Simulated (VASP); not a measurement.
# CsMgCl3 (CsMgCl3 (P6_3/mmc)) (P6_3/mmc) in VASP: single point with LDA

Aim: the single point of CsMgCl3 (CsMgCl3 (P6_3/mmc)) with LDA.

Everything below comes from runs of VASP 6.6.1. Logs are shortened: lines on timing, memory, paths and dates and some standing lists are left out, and cuts for length are marked.

**1. The cell of the first run**

The structure is hexagonal, space group P6_3/mmc (No. 194). The conventional cell has a = 6.992 Å, b = 6.992 Å, c = 6.015 Å, α = 90.00°, β = 90.00°, γ = 120.00°. Cs (site symmetry -6m2) has 12 Cl at 3.50 to 3.66 Å and 6 Mg at 4.31 Å within 4.6 Å. Within 3.2 Å of Mg (site symmetry -3m) lie 6 Cl at 2.46 Å and 2 Mg at 3.01 Å. Cl (site symmetry mm2) has 2 Mg at 2.46 Å within 3.2 Å.

**2. Single point, LDA**

File INCAR:

```
SYSTEM = CsMgCl3
PREC = Accurate ; ENCUT = 520
EDIFF = 1E-7 ; ISMEAR = -1
SIGMA = 0.01 ; LREAL = .FALSE.
LASPH = .TRUE. ; NELM = 100
ALGO = Normal ; ISIF = 2
LWAVE = .FALSE. ; LCHARG = .FALSE.
NBANDS = 43
```

File KPOINTS:

```
regular mesh
0
G
  4 4 5
  0 0 0
```

File POSCAR:

```
CsMgCl3
1.0
    6.9917441012      0.0000000277      0.0000000000
   -3.4958720746      6.0550279946      0.0000000000
    0.0000000000      0.0000000000      6.0145164981
Cs Mg Cl
2 2 6
Direct
    0.3333333333      0.6666666667      0.7500000000
    0.6666666667      0.3333333333      0.2500000000
    0.0000000000      0.0000000000      0.0000000000
    0.0000000000      0.0000000000      0.5000000000
    0.8391280125      0.6782560250      0.7500000000
    0.8391280125      0.1608719875      0.7500000000
    0.1608719875      0.3217439750      0.2500000000
    0.3217439750      0.1608719875      0.7500000000
    0.6782560250      0.8391280125      0.2500000000
    0.1608719875      0.8391280125      0.2500000000
```

Potentials or basis: VASP PAW LDA potentials, release 64 (Cs_sv, Mg, Cl).

Launch:

```sh
> cat potpaw_LDA.64/Cs_sv/POTCAR potpaw_LDA.64/Mg/POTCAR potpaw_LDA.64/Cl/POTCAR > POTCAR
> mpirun -np 1 vasp_std > vasp.out
```

OUTCAR:

```text
SYSTEM = CsMgCl3
   PREC = Accurate
   ENCUT = 520
   EDIFF = 1E-7
   ISMEAR = -1
   LREAL = .FALSE.
   LASPH = .TRUE.
   NELM = 100
   ISIF = 2

 ion  position               nearest neighbor table
   1  0.333  0.667  0.750-
   2  0.667  0.333  0.250-
   3  0.000  0.000  0.000-   8 2.46   9 2.46   6 2.46  10 2.46   7 2.46   5 2.46   4 3.01   4 3.01

   4  0.000  0.000  0.500-   8 2.46   9 2.46   6 2.46  10 2.46   7 2.46   5 2.46   3 3.01   3 3.01

   5  0.839  0.678  0.750-   3 2.46   4 2.46
   6  0.839  0.161  0.750-   3 2.46   4 2.46
   7  0.161  0.322  0.250-   3 2.46   4 2.46
   8  0.322  0.161  0.750-   3 2.46   4 2.46
   9  0.678  0.839  0.250-   3 2.46   4 2.46
  10  0.161  0.839  0.250-   3 2.46   4 2.46

  LATTYP: Found a hexagonal cell.
 ALAT       =     6.9917441012
 C/A-ratio  =     0.8602312114

  Lattice vectors:

 A1 = (   6.9917441012,   0.0000000277,   0.0000000000)
 A2 = (  -3.4958720746,   6.0550279946,   0.0000000000)
 A3 = (   0.0000000000,   0.0000000000,   6.0145164981)

Analysis of symmetry for initial positions (statically):
=====================================================================
 Subroutine PRICEL returns:
 Original cell was already a primitive cell.

 Routine SETGRP: Setting up the symmetry group for a
 hexagonal supercell.

 Subroutine GETGRP returns: Found 24 space group operations
 (whereof 12 operations were pure point group operations)
 out of a pool of 24 trial point group operations.

The static configuration has the point symmetry D_3d.
 The point group associated with its full space group is D_6h.

Analysis of symmetry for dynamics (positions and initial velocities):
=====================================================================
 Subroutine PRICEL returns:
 Original cell was already a primitive cell.

 Routine SETGRP: Setting up the symmetry group for a
 hexagonal supercell.

 Subroutine GETGRP returns: Found 24 space group operations
 (whereof 12 operations were pure point group operations)
 out of a pool of 24 trial point group operations.

The dynamic configuration has the point symmetry D_3d.
 The point group associated with its full space group is D_6h.

 Subroutine INISYM returns: Found 24 space group operations
 (whereof 12 operations are pure point group operations),
 and found     1 'primitive' translations

----------------------------------------------------------------------------------------

                                     Primitive cell

  volume of cell :     254.6258

  direct lattice vectors                    reciprocal lattice vectors
     6.991744101  0.000000028  0.000000000     0.143025829  0.082576002  0.000000000
    -3.495872075  6.055027995  0.000000000    -0.000000001  0.165152002  0.000000000
     0.000000000  0.000000000  6.014516498     0.000000000  0.000000000  0.166264404

  length of vectors
     6.991744101  6.991744101  6.014516498     0.165152002  0.165152002  0.166264404

  position of ions in fractional coordinates (direct lattice)
     0.333333333  0.666666667  0.750000000
     0.666666667  0.333333333  0.250000000
     0.000000000  0.000000000  0.000000000
     0.000000000  0.000000000  0.500000000
     0.839128012  0.678256025  0.750000000
     0.839128012  0.160871988  0.750000000
     0.160871988  0.321743975  0.250000000
     0.321743975  0.160871988  0.750000000
     0.678256025  0.839128012  0.250000000
     0.160871988  0.839128012  0.250000000

  ion indices of the primitive-cell ions
   primitive index   ion index
                 1           1
                 2           2
                 3           3
                 4           4
                 5           5
                 6           6
                 7           7
                 8           8
                 9           9
                10          10

----------------------------------------------------------------------------------------

 KPOINTS: regular mesh

Automatic generation of k-mesh.
 Grid dimensions read from file:
 generate k-points for:    4    4    5

 Generating k-lattice:

  Cartesian coordinates                     Fractional coordinates (reciprocal lattice)
     0.035756457  0.020644000  0.000000000     0.250000000  0.000000000  0.000000000
    -0.000000000  0.041288001  0.000000000     0.000000000  0.250000000  0.000000000
     0.000000000  0.000000000  0.033252881     0.000000000  0.000000000  0.200000000

  Length of vectors
     0.041288001  0.041288001  0.033252881

  Shift w.r.t. Gamma in fractional coordinates (k-lattice)
     0.000000000  0.000000000  0.000000000

 Subroutine IBZKPT returns following result:
 ===========================================

 Found     12 irreducible k-points:

 Following reciprocal coordinates:
            Coordinates               Weight
  0.000000  0.000000  0.000000      1.000000
  0.250000  0.000000  0.000000      6.000000
  0.500000  0.000000  0.000000      3.000000
  0.250000  0.250000  0.000000      6.000000
  0.000000  0.000000  0.200000      2.000000
  0.250000  0.000000  0.200000     12.000000
  0.500000  0.000000  0.200000      6.000000
  0.250000  0.250000  0.200000     12.000000
  0.000000  0.000000  0.400000      2.000000
  0.250000  0.000000  0.400000     12.000000
  0.500000  0.000000  0.400000      6.000000
  0.250000  0.250000  0.400000     12.000000
   k-points           NKPTS =     12   k-points in BZ     NKDIM =     12   number of bands    NBANDS=     43
   number of dos      NEDOS =    301   number of ions     NIONS =     10
   total plane-waves  NPLWV = 139968
   dimension x,y,z NGX =    54 NGY =   54 NGZ =   48
   dimension x,y,z NGXF=   108 NGYF=  108 NGZF=   96
   ions per type =               2   2   6
   NGX,Y,Z   is equivalent  to a cutoff of  12.84, 12.84, 13.27 a.u.
   NGXF,Y,Z  is equivalent  to a cutoff of  25.68, 25.68, 26.54 a.u.
 SYSTEM =  CsMgCl3
   PREC   = accura    normal or accurate (medium, high low for compatibility)
   ISTART =      0    job   : 0-new  1-cont  2-samecut
   ICHARG =      2    charge: 1-file 2-atom 10-const
   ISPIN  =      1    spin polarized calculation?
   LNONCOLLINEAR =      F non collinear calculations
   LSORBIT =      F    spin-orbit coupling
   LASPH  =      T    aspherical Exc in radial PAW
   ENCUT  =  520.0 eV  38.22 Ry    6.18 a.u.  13.00 13.00 11.18*2*pi/ulx,y,z
   NELM   =    100;   NELMIN=  2; NELMDL= -5     # of ELM steps
   EDIFF  = 0.1E-06   stopping-criterion for ELM
   LREAL  =      F    real-space projection
   EDIFFG = 0.1E-05   stopping-criterion for IOM
   NSW    =      0    number of steps for IOM
   IBRION =     -1    ionic relax: 0-MD 1-quasi-New 2-CG
   NFREE  =      0    steps in history (QN), initial steepest desc. (CG)
   ISIF   =      2    stress and relaxation
   ISYM   =      2    0-nonsym 1-usesym 2-fastsym
   POTIM  = 0.5000    time-step for ionic-motion
   TEBEG  =    0.0;   TEEND  =   0.0 temperature during run
   PSTRESS=    0.0 pullay stress
   NELECT =      64.0000    total number of electrons
   NUPDOWN=      -1.0000    fix difference up-down
   EMIN   =  10.00;   EMAX   =-10.00  energy-range for DOS
   EFERMI =   0.00;   METHOD = LEGACY
   ISMEAR =    -1;   SIGMA  =   0.01  broadening in eV -4-tet -1-fermi 0-gaus
   EFERMI_NEDOS =   21; number of points for ismear=-14 and -15
   IALGO  =     38    algorithm
   IMIX   =      4    mixing-type and parameters
     AMIX     =   0.40;   BMIX     =  1.00
     AMIX_MAG =   1.60;   BMIX_MAG =  1.00
  volume/ion in A,a.u.               =      25.46       171.83
  Fermi-wavevector in a.u.,A,eV,Ry     =   1.033159  1.952388 14.523110  1.067418
  Thomas-Fermi vector in A             =   2.167393
   LORBIT       =      0    0 simple, 1 ext, 2 COOP (PROOUT), +10 PAW based schemes
   GGA     = CA    functional components
   LHFCALC =     F    Hartree Fock is set to
   AEXX    =    0.0000 exact exchange contribution
   IVDW    =     0    specifies the selected vdW correction
   LEPSILON=     F    determine dielectric tensor
   LRPA    =     F    only Hartree local field effects (RPA)
 non-spin polarized calculation
  energy-cutoff  :      520.00
  volume of cell :      254.63
 maximum number of plane-waves:      6892
 NGX is ok and might be reduce to    54
   NGX = 25   NGY = 25   NGZ = 23

 number of electron      63.9999987 magnetization

 Free energy of the ion-electron system (eV)
  ---------------------------------------------------
  ext. energy  EPLUGINS =         0.00000000
  ---------------------------------------------------
  free energy    TOTEN  =       -39.55915105 eV

  energy without entropy =      -39.55915105  energy(sigma->0) =      -39.55915105

 E-fermi :   0.5662     XC(G=0):  -9.1248

 val. band max:        0.3226715974   @ k =   0.0000   0.0000   0.0000
 cond. band min:       5.6342400131   @ k =   0.0000   0.0000   0.0000
 fundamental gap:      5.3115684156
 Fermi energy:         0.5661911383

 k-point     1 :       0.0000    0.0000    0.0000
  band No.  band energies     occupation
      1     -18.4143      2.00000
      2     -18.3767      2.00000
      3     -13.2458      2.00000
      4     -12.6900      2.00000
      5     -12.5784      2.00000
      6     -12.5784      2.00000
[... 35 lines left out ...]
     42       7.6769      0.00000
     43       8.2354      0.00000

 k-point     2 :       0.2500    0.0000    0.0000
  band No.  band energies     occupation
      1     -18.4080      2.00000
      2     -18.3801      2.00000
      3     -13.2273      2.00000
      4     -12.6692      2.00000
      5     -12.6169      2.00000
      6     -12.5887      2.00000
[... 35 lines left out ...]
     42       8.2591      0.00000
     43       8.8343      0.00000

 k-point     3 :       0.5000    0.0000    0.0000
  band No.  band energies     occupation
      1     -18.3988      2.00000
      2     -18.3866      2.00000
      3     -13.2051      2.00000
      4     -12.7100      2.00000
      5     -12.5986      2.00000
      6     -12.5682      2.00000
[... 35 lines left out ...]
     42       9.2715      0.00000
     43       9.3527      0.00000

 k-point     4 :       0.2500    0.2500    0.0000
  band No.  band energies     occupation
      1     -18.3988      2.00000
      2     -18.3865      2.00000
      3     -13.2042      2.00000
      4     -12.6766      2.00000
      5     -12.6537      2.00000
      6     -12.5743      2.00000
[... 311 lines left out ...]
     42       8.5477      0.00000
     43       8.5574      0.00000

 k-point    11 :       0.5000    0.0000    0.4000
  band No.  band energies     occupation
      1     -18.3921      2.00000
      2     -18.3884      2.00000
      3     -13.0111      2.00000
      4     -12.8287      2.00000
      5     -12.6105      2.00000
      6     -12.5421      2.00000
[... 35 lines left out ...]
     42       9.1563      0.00000
     43       9.1936      0.00000

 k-point    12 :       0.2500    0.2500    0.4000
  band No.  band energies     occupation
      1     -18.3922      2.00000
      2     -18.3883      2.00000
      3     -13.0095      2.00000
      4     -12.8240      2.00000
      5     -12.6125      2.00000
      6     -12.5809      2.00000
[... 35 lines left out ...]
     42       8.7308      0.00000
     43       8.9601      0.00000

------------------------ aborting loop because EDIFF is reached ----------------------------------------

  FORCE on cell =-STRESS in cart. coord.  units (eV):
  Direction    XX          YY          ZZ          XY          YZ          ZX
  --------------------------------------------------------------------------------------
  -------------------------------------------------------------------------------------
  Total       -0.2963999     -0.2963999     -0.3447695      0.0000000      0.0000000      0.0000000
  in kB       -1.8650320     -1.8650320     -2.1693871      0.0000000      0.0000000      0.0000000
  external PRESSURE =      -1.9664837 kB  Pullay stress =       0.0000000 kB

 VOLUME and BASIS-vectors are now :
 -----------------------------------------------------------------------------
  energy-cutoff  :      520.00
  volume of cell :      254.63
      direct lattice vectors                 reciprocal lattice vectors
     6.991744101  0.000000028  0.000000000     0.143025829  0.082576002  0.000000000
    -3.495872075  6.055027995  0.000000000    -0.000000001  0.165152002  0.000000000
     0.000000000  0.000000000  6.014516498     0.000000000  0.000000000  0.166264404

 POSITION                                       TOTAL-FORCE (eV/Angst)
 -----------------------------------------------------------------------------------
     -0.00000      4.03669      4.51089        -0.000000     -0.000000     -0.000000
      3.49587      2.01834      1.50363        -0.000000     -0.000000     -0.000000
      0.00000      0.00000      0.00000        -0.000000     -0.000000     -0.000000
      0.00000      0.00000      3.00726        -0.000000     -0.000000     -0.000000
      3.49587      4.10686      4.51089        -0.000000      0.028636     -0.000000
      5.30458      0.97408      4.51089         0.024799     -0.014318     -0.000000
     -0.00000      1.94817      1.50363         0.000000     -0.028636      0.000000
      1.68716      0.97408      4.51089        -0.024799     -0.014318     -0.000000
      1.80871      5.08094      1.50363         0.024799      0.014318      0.000000
     -1.80871      5.08094      1.50363        -0.024799      0.014318     -0.000000
 -----------------------------------------------------------------------------------
    total drift:                               -0.000001      0.000001     -0.000000

  FREE ENERGIE OF THE ION-ELECTRON SYSTEM (eV)
  ---------------------------------------------------
  free  energy   TOTEN  =       -39.5591510548 eV

  energy  without entropy=      -39.5591510548  energy(sigma->0) =      -39.55915105
```

Run time: 75 s. Hardware: 1 thread of Intel Xeon 6975P-C (Granite Rapids), shared host; peak memory 0.35 GiB.

Results:

| Property | Result |
| --- | --- |
| Free energy | -39.5592 eV |
| Pressure | -0.2 GPa |
| Largest force | 0.029 eV/Å |
| Band gap on the k mesh | 5.31 eV, direct |

Forces on the atoms (eV/Å):
```
Cs   0.000  0.000  0.000
Cs   0.000  0.000  0.000
Mg   0.000  0.000  0.000
Mg   0.000  0.000  0.000
Cl   0.000  0.029  0.000
Cl   0.025 -0.014  0.000
Cl   0.000 -0.029  0.000
Cl  -0.025 -0.014  0.000
Cl   0.025  0.014  0.000
Cl  -0.025  0.014  0.000
```

Caveat: spin-orbit coupling is left out, which moves the levels of the heavy elements.
